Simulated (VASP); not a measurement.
# BW2 (I4/mcm) in VASP: further runs

BW2 is run at these levels: PBEsol; tasks: single point.

Everything below comes from runs of VASP 6.6.1. Logs are shortened: lines on timing, memory, paths and dates and some standing lists are left out, and cuts for length are marked.

## 1. The cell of the first run

It takes space group I4/mcm (No. 140, tetragonal). The conventional cell has a = 5.800 Å, b = 5.800 Å, c = 4.743 Å, α = 90.00°, β = 90.00°, γ = 90.00°. B (site symmetry 422) has 2 B at 2.37 Å and 8 W at 2.46 Å within 3.1 Å. Within 3.2 Å of W (site symmetry m2m) lie 4 B at 2.46 Å and 11 W at 2.71 to 3.08 Å.

## 2. Single point, PBEsol (13.30 Å³/atom)

Input file INCAR:

```
PREC     = Accurate       # precision mode
ENCUT    = 500            # plane-wave cutoff, eV
EDIFF    = 1E-6           # SCF threshold, eV
ISMEAR   = 0              # smearing method
SIGMA    = 0.15           # smearing width, eV
LREAL    = False          # projectors in reciprocal space
LASPH    = True           # aspherical terms in the spheres
NELM     = 120            # most SCF steps
ALGO     = Normal         # electronic algorithm
ISIF     = 2              # what is computed and relaxed
LWAVE    = False          # write WAVECAR
LCHARG   = True           # write CHGCAR
GGA      = PS             # functional
LELF     = True           # ELF
LVHAR    = True         
NBANDS   = 40             # bands
GGA_COMPAT= False
```

Input file KPOINTS:

```
regular mesh
0
Gamma
  12 12 12
```

Input file POSCAR:

```
BW2
1.0
   -2.9000812168      2.9000812168      2.3716864191
    2.9000812168     -2.9000812168      2.3716864191
    2.9000812168      2.9000812168     -2.3716864191
B W
2 4
Direct
    0.2500000000      0.2500000000      0.0000000000
    0.7500000000      0.7500000000      0.0000000000
    0.6699250788      0.1699250788      0.8398501576
    0.1699250788      0.3300749212      0.5000000000
    0.3300749212      0.8300749212      0.1601498424
    0.8300749212      0.6699250788      0.5000000000
```

Potentials or basis: VASP PAW PBE potentials, release 64 (B, W_sv).

The run is started by

```bash
cat potpaw_PBE.64/B/POTCAR potpaw_PBE.64/W_sv/POTCAR > POTCAR
mpirun -np 1 vasp_std > vasp.out
```

OUTCAR:

```text
PREC = Accurate
   ENCUT = 500
   EDIFF = 1E-6
   ISMEAR = 0
   LREAL = False
   LASPH = True
   NELM = 120
   ISIF = 2
   GGA = PS

 ion  position               nearest neighbor table
   1  0.250  0.250  0.000-   6 2.46   5 2.46   3 2.46   4 2.46   5 2.46   4 2.46   6 2.46   3 2.46

   2  0.750  0.750  0.000-   5 2.46   4 2.46   3 2.46   5 2.46   6 2.46   6 2.46   3 2.46   4 2.46

   3  0.670  0.170  0.840-   1 2.46   2 2.46   1 2.46   2 2.46   5 2.71   5 2.71   5 2.79   4 3.05
                             6 3.05   6 3.05   4 3.05   6 3.08   4 3.08   4 3.08   6 3.08
   4  0.170  0.330  0.500-   2 2.46   1 2.46   1 2.46   2 2.46   6 2.71   6 2.71   6 2.79   5 3.05
                             5 3.05   3 3.05   3 3.05   3 3.08   3 3.08   5 3.08   5 3.08
   5  0.330  0.830  0.160-   1 2.46   2 2.46   1 2.46   2 2.46   3 2.71   3 2.71   3 2.79   4 3.05
                             6 3.05   6 3.05   4 3.05   4 3.08   6 3.08   4 3.08   6 3.08
   6  0.830  0.670  0.500-   1 2.46   2 2.46   2 2.46   1 2.46   4 2.71   4 2.71   4 2.79   3 3.05
                             5 3.05   5 3.05   3 3.05   3 3.08   3 3.08   5 3.08   5 3.08

  LATTYP: Found a body centered tetragonal cell.
 ALAT       =     5.8001624336
 C/A-ratio  =     0.8178000000

  Lattice vectors:

 A1 = (  -2.9000812168,   2.9000812168,   2.3716864191)
 A2 = (   2.9000812168,  -2.9000812168,   2.3716864191)
 A3 = (   2.9000812168,   2.9000812168,  -2.3716864191)

Analysis of symmetry for initial positions (statically):
=====================================================================
 Subroutine PRICEL returns:
 Original cell was already a primitive cell.

 Routine SETGRP: Setting up the symmetry group for a
 body centered tetragonal supercell.

 Subroutine GETGRP returns: Found 16 space group operations
 (whereof  8 operations were pure point group operations)
 out of a pool of 16 trial point group operations.

The static configuration has the point symmetry C_4h.
 The point group associated with its full space group is D_4h.

Analysis of symmetry for dynamics (positions and initial velocities):
=====================================================================
 Subroutine PRICEL returns:
 Original cell was already a primitive cell.

 Routine SETGRP: Setting up the symmetry group for a
 body centered tetragonal supercell.

 Subroutine GETGRP returns: Found 16 space group operations
 (whereof  8 operations were pure point group operations)
 out of a pool of 16 trial point group operations.

The dynamic configuration has the point symmetry C_4h.
 The point group associated with its full space group is D_4h.

 Subroutine INISYM returns: Found 16 space group operations
[... 111 lines left out ...]
   ISIF   =      2    stress and relaxation
   ISYM   =      2    0-nonsym 1-usesym 2-fastsym
   POTIM  = 0.5000    time-step for ionic-motion
   TEBEG  =    0.0;   TEEND  =   0.0 temperature during run
   PSTRESS=    0.0 pullay stress
   NELECT =      62.0000    total number of electrons
   NUPDOWN=      -1.0000    fix difference up-down
   EMIN   =  10.00;   EMAX   =-10.00  energy-range for DOS
   EFERMI =   0.00;   METHOD = LEGACY
   ISMEAR =     0;   SIGMA  =   0.15  broadening in eV -4-tet -1-fermi 0-gaus
   EFERMI_NEDOS =   21; number of points for ismear=-14 and -15
   IALGO  =     38    algorithm
   IMIX   =      4    mixing-type and parameters
     AMIX     =   0.40;   BMIX     =  1.00
     AMIX_MAG =   1.60;   BMIX_MAG =  1.00
  volume/ion in A,a.u.               =      13.30        89.74
  Fermi-wavevector in a.u.,A,eV,Ry     =   1.505080  2.844188 30.820805  2.265265
  Thomas-Fermi vector in A             =   2.615975
   LORBIT       =      0    0 simple, 1 ext, 2 COOP (PROOUT), +10 PAW based schemes
   GGA     = PS    functional components
   LHFCALC =     F    Hartree Fock is set to
   AEXX    =    0.0000 exact exchange contribution
   IVDW    =     0    specifies the selected vdW correction
   LEPSILON=     F    determine dielectric tensor
   LRPA    =     F    only Hartree local field effects (RPA)
 non-spin polarized calculation
 Gauss-broadening in eV      SIGMA  =   0.15
  energy-cutoff  :      500.00
  volume of cell :       79.79
 maximum number of plane-waves:      2049
   NGX = 17   NGY = 17   NGZ = 17

 number of electron      61.9999999 magnetization

 Free energy of the ion-electron system (eV)
  ---------------------------------------------------
  ext. energy  EPLUGINS =         0.00000000
  ---------------------------------------------------
  free energy    TOTEN  =       -70.42148344 eV

  energy without entropy =      -70.37804194  energy(sigma->0) =      -70.39976269

 E-fermi :  10.2399     XC(G=0): -13.3329

 val. band max:       10.2363382355   @ k =   0.0833   0.0833   0.0000
 cond. band min:      10.2486839191   @ k =  -0.2500  -0.4167   0.1667
 fundamental gap:      0.0123456836
 Fermi energy:        10.2399186542

 k-point     1 :       0.0000    0.0000    0.0000
  band No.  band energies     occupation
      1     -64.0208      2.00000
      2     -63.9662      2.00000
      3     -63.9035      2.00000
      4     -63.9035      2.00000
      5     -28.4661      2.00000
      6     -28.4661      2.00000
[... 1021 lines left out ...]
     39      14.0799      0.00000
     40      14.3252      0.00000

 [... further k-points ...]

------------------------ aborting loop because EDIFF is reached ----------------------------------------

  FORCE on cell =-STRESS in cart. coord.  units (eV):
  Direction    XX          YY          ZZ          XY          YZ          ZX
  --------------------------------------------------------------------------------------
  -------------------------------------------------------------------------------------
  Total      -14.6100632    -14.6100632     -8.9248047      0.0000000      0.0000000      0.0000000
  in kB     -293.3763482   -293.3763482   -179.2139137      0.0000000      0.0000000      0.0000000
  external PRESSURE =    -255.3222033 kB  Pullay stress =       0.0000000 kB

 VOLUME and BASIS-vectors are now :
 -----------------------------------------------------------------------------
  energy-cutoff  :      500.00
  volume of cell :       79.79
      direct lattice vectors                 reciprocal lattice vectors
    -2.900081217  2.900081217  2.371686419     0.000000000  0.172408965  0.210820451
     2.900081217 -2.900081217  2.371686419     0.172408965  0.000000000  0.210820451
     2.900081217  2.900081217 -2.371686419     0.172408965  0.172408965  0.000000000

 POSITION                                       TOTAL-FORCE (eV/Angst)
 -----------------------------------------------------------------------------------
      0.00000      0.00000      1.18584         0.000000     -0.000000      0.000000
      0.00000      0.00000      3.55753         0.000000     -0.000000      0.000000
      0.98559      3.88567      0.00000         0.016179      0.016179     -0.000000
      1.91449      0.98559      0.00000        -0.016179      0.016179     -0.000000
      1.91449     -0.98559      2.37169        -0.016179     -0.016179      0.000000
      0.98559      1.91449      2.37169         0.016179     -0.016179      0.000000
 -----------------------------------------------------------------------------------
    total drift:                                0.000000      0.000000     -0.000000

  FREE ENERGIE OF THE ION-ELECTRON SYSTEM (eV)
  ---------------------------------------------------
  free  energy   TOTEN  =       -70.4214834388 eV

  energy  without entropy=      -70.3780419449  energy(sigma->0) =      -70.39976269
```

It took 11 min on 1 thread of Oxide Virtual Turin-like, shared host; peak memory 0.43 GiB.

Results:

| Item | Value |
| --- | --- |
| Free energy | -70.4215 eV |
| Pressure | -25.5 GPa |
| Largest force | 0.023 eV/Å |
| Band gap on the k mesh | zero (bands 31 and 32 overlap by 1.06 eV) |

Forces on the atoms (eV/Å):
```
B    0.000  0.000  0.000
B    0.000  0.000  0.000
W    0.016  0.016  0.000
W   -0.016  0.016  0.000
W   -0.016 -0.016  0.000
W    0.016 -0.016  0.000
```

Stress tensor (GPa, compression positive):
```
-29.34   0.00   0.00
  0.00 -29.34   0.00
  0.00   0.00 -17.92
```

Caveat: the stress differs along the axes, from -29 to -18 GPa; the PAW data sets were made with another functional, which shifts forces and pressure a little; spin-orbit coupling is left out, which moves the levels of the heavy elements.

## 3. Single point, PBEsol (13.01 Å³/atom)

This run uses another cell than the first one, of 13.01 Å³/atom.

Input file INCAR:

```
  PREC = Accurate
  ENCUT = 500
  EDIFF = 1E-6
  ISMEAR = 0
  SIGMA = 0.15
  LREAL = F
  LASPH = T
  NELM = 120
  ALGO = Normal
  ISIF = 2
  LWAVE = F
  LCHARG = F
  GGA = PS
  NBANDS = 40
  GGA_COMPAT = F
```

Input file KPOINTS:

```
Automatic mesh
0
Gamma
  12 12 12
```

Edit POSCAR of step 2 so:

```diff
@@ -2,5 +2,5 @@
 1.0
-   -2.9000812168      2.9000812168      2.3716864191
-    2.9000812168     -2.9000812168      2.3716864191
-    2.9000812168      2.9000812168     -2.3716864191
+   -2.8178463263      2.8178463263      2.4571619965
+    2.8178463263     -2.8178463263      2.4571619965
+    2.8178463263      2.8178463263     -2.4571619965
 B W
```

Potentials or basis: VASP PAW PBE potentials, release 64 (B, W_sv).

The run is started by

```bash
cat potpaw_PBE.64/B/POTCAR potpaw_PBE.64/W_sv/POTCAR > POTCAR
mpirun -np 1 vasp_std > vasp.out
```

OUTCAR:

```text
PREC = Accurate
   ENCUT = 500
   EDIFF = 1E-6
   ISMEAR = 0
   LREAL = F
   LASPH = T
   NELM = 120
   ISIF = 2
   GGA = PS

 ion  position               nearest neighbor table
   1  0.250  0.250  0.000-   6 2.43   5 2.43   3 2.43   4 2.43   5 2.43   4 2.43   6 2.43   3 2.43

   2  0.750  0.750  0.000-   5 2.43   4 2.43   3 2.43   5 2.43   6 2.43   6 2.43   3 2.43   4 2.43

   3  0.670  0.170  0.840-   1 2.43   2 2.43   1 2.43   2 2.43   5 2.71   5 2.77   5 2.77   4 2.96
                             6 2.96   6 2.96   4 2.96   6 3.12   4 3.12   4 3.12   6 3.12
   4  0.170  0.330  0.500-   2 2.43   1 2.43   1 2.43   2 2.43   6 2.71   6 2.77   6 2.77   5 2.96
                             5 2.96   3 2.96   3 2.96   3 3.12   3 3.12   5 3.12   5 3.12
   5  0.330  0.830  0.160-   1 2.43   2 2.43   1 2.43   2 2.43   3 2.71   3 2.77   3 2.77   4 2.96
[... 1247 lines left out ...]
  in kB     -190.5795632   -190.5795632   -232.1168271      0.0000000     -0.0000000      0.0000000
  external PRESSURE =    -204.4253178 kB  Pullay stress =       0.0000000 kB

 VOLUME and BASIS-vectors are now :
 -----------------------------------------------------------------------------
  energy-cutoff  :      500.00
  volume of cell :       78.04
      direct lattice vectors                 reciprocal lattice vectors
    -2.817846326  2.817846326  2.457161997     0.000000000  0.177440478  0.203486787
     2.817846326 -2.817846326  2.457161997     0.177440478  0.000000000  0.203486787
     2.817846326  2.817846326 -2.457161997     0.177440478  0.177440478  0.000000000

 POSITION                                       TOTAL-FORCE (eV/Angst)
 -----------------------------------------------------------------------------------
      0.00000      0.00000      1.22858         0.000000     -0.000000     -0.000000
      0.00000      0.00000      3.68574         0.000000     -0.000000     -0.000000
      0.95765      3.77549      0.00000         0.104096      0.104096      0.000000
      1.86020      0.95765      0.00000        -0.104096      0.104096     -0.000000
      1.86020     -0.95765      2.45716        -0.104096     -0.104096     -0.000000
      0.95765      1.86020      2.45716         0.104096     -0.104096     -0.000000
 -----------------------------------------------------------------------------------
    total drift:                                0.000000      0.000000     -0.000000

  FREE ENERGIE OF THE ION-ELECTRON SYSTEM (eV)
  ---------------------------------------------------
  free  energy   TOTEN  =       -70.7503781913 eV

  energy  without entropy=      -70.7119085108  energy(sigma->0) =      -70.73114335
```

stdout:

```text
POSCAR found type information on POSCAR B W
 POSCAR found :  2 types and       6 ions
 scaLAPACK will be used
 -----------------------------------------------------------------------------
|                                                                             |
|                                                                             |
|     You enforced a specific xc type in the INCAR file but a different       |
|     I HOPE YOU KNOW WHAT YOU ARE DOING!                                     |
|                                                                             |
 -----------------------------------------------------------------------------

 LDA part: xc-table for (Slater+PW92), standard interpolation
 POSCAR, INCAR and KPOINTS ok, starting setup
 FFT: planning ... GRIDC
 FFT: planning ... GRID_SOFT
 FFT: planning ... GRID
 WAVECAR not read
 entering main loop
```

Run time: 11 min. Hardware: 1 thread of Oxide Virtual Turin-like, shared host; peak memory 0.43 GiB.

What came out:

```
Free energy            : -70.7504 eV
Pressure               : -20.4 GPa
Largest force          : 0.147 eV/Å
Band gap on the k mesh : zero (bands 31 and 32 overlap by 0.91 eV)
```

Forces on the atoms (eV/Å):
```
B    0.000  0.000  0.000
B    0.000  0.000  0.000
W    0.104  0.104  0.000
W   -0.104  0.104  0.000
W   -0.104 -0.104  0.000
W    0.104 -0.104  0.000
```

Caveat: the cell stands under tension; the PAW data sets were made with another functional, which shifts forces and pressure a little; spin-orbit coupling is left out, which moves the levels of the heavy elements.

## 4. Single point, PBEsol (13.01 Å³/atom)

This run uses another cell than the first one, of 13.01 Å³/atom.

Input file INCAR:

```
SYSTEM = BW2
PREC = Accurate ; ENCUT = 500
EDIFF = 1E-6 ; ISMEAR = 0
SIGMA = 0.15 ; LREAL = .FALSE.
LASPH = .TRUE. ; NELM = 120
ALGO = Normal ; ISIF = 2
LWAVE = .FALSE. ; LCHARG = .TRUE.
GGA = PS ; LELF = .TRUE.
LVHAR = .TRUE. ; NBANDS = 40
GGA_COMPAT = .FALSE.
```

Input file KPOINTS:

```
regular mesh
0
G
  12 12 12
  0 0 0
```

Edit POSCAR of step 3 so:

```diff
@@ -2,5 +2,5 @@
 1.0
-   -2.8178463263      2.8178463263      2.4571619965
-    2.8178463263     -2.8178463263      2.4571619965
-    2.8178463263      2.8178463263     -2.4571619965
+   -2.8634468423      2.8634468423      2.3795243259
+    2.8634468423     -2.8634468423      2.3795243259
+    2.8634468423      2.8634468423     -2.3795243259
 B W
```

The run is started by

```bash
cat potpaw_PBE.64/B/POTCAR potpaw_PBE.64/W_sv/POTCAR > POTCAR
mpirun -np 1 vasp_std > vasp.out
```

Run time: 9.5 min. Hardware: 1 thread of Oxide Virtual Turin-like, shared host; peak memory 0.43 GiB.

The run converged. Its results:

```
Free energy            : -70.7221 eV
Pressure               : -20.3 GPa
Largest force          : 0.016 eV/Å
Band gap on the k mesh : zero (bands 31 and 32 overlap by 1.03 eV)
```

Forces on the atoms (eV/Å):
```
B    0.000  0.000  0.000
B    0.000  0.000  0.000
W    0.012  0.012  0.000
W   -0.012  0.012  0.000
W   -0.012 -0.012  0.000
W    0.012 -0.012  0.000
```

Stress tensor (GPa, compression positive):
```
-22.96   0.00   0.00
  0.00 -22.96   0.00
  0.00   0.00 -14.88
```

Levels at points of the mesh, in eV from the Fermi level:
```csv
k point,band 27,band 28,band 29,band 30,band 31,band 32,band 33,band 34,band 35,band 36
"(0.00, 0.00, 0.00)",-2.99,-2.75,-1.13,-1.07,0.12,0.55,0.55,1.19,2.19,2.19
"(0.50, 0.00, 0.00)",-2.78,-2.78,-1.72,-1.72,0.32,0.32,1.81,1.81,2.25,2.25
"(0.50, 0.50, 0.00)",-2.57,-2.22,-1.00,-0.66,-0.33,0.26,0.30,0.78,2.70,3.42
"(0.50, 0.50, 0.50)",-1.89,-1.89,-1.83,-1.71,-1.02,0.14,0.18,0.18,1.73,2.44
```

Caveat: the stress differs along the axes, from -23 to -15 GPa; the PAW data sets were made with another functional, which shifts forces and pressure a little; spin-orbit coupling is left out, which moves the levels of the heavy elements.

## 5. Summary

| cell | gap on the mesh (eV) | pressure (GPa) | largest force (eV/Å) |
| --- | --- | --- | --- |
| a = 4.738 Å, angles 104.5, 104.5, 119.9°, 6 atoms | none | -25.5 | 0.02 |
| a = 4.682 Å, angles 106.0, 106.0, 116.7°, 6 atoms | none | -20.4 | 0.15 |
| a = 4.697 Å, angles 104.9, 104.9, 119.1°, 6 atoms | none | -20.3 | 0.02 |

Alike in all rows: task single point; level PBEsol; potentials or basis VASP PAW PBE potentials, release 64 (B, W_sv); no spin polarisation; k mesh 12 × 12 × 12; cutoff (eV) 500; smearing gaussian 0.15 eV.

Caveats: the PAW data sets were made with another functional, which shifts forces and pressure a little; spin-orbit coupling is left out, which moves the levels of the heavy elements; the stress differs along the axes, from -29 to -18 GPa (at least some runs); the cell stands under tension (at least some runs); the stress differs along the axes, from -23 to -15 GPa (at least some runs).

Absolute energies hang on the potentials; compare differences alone.
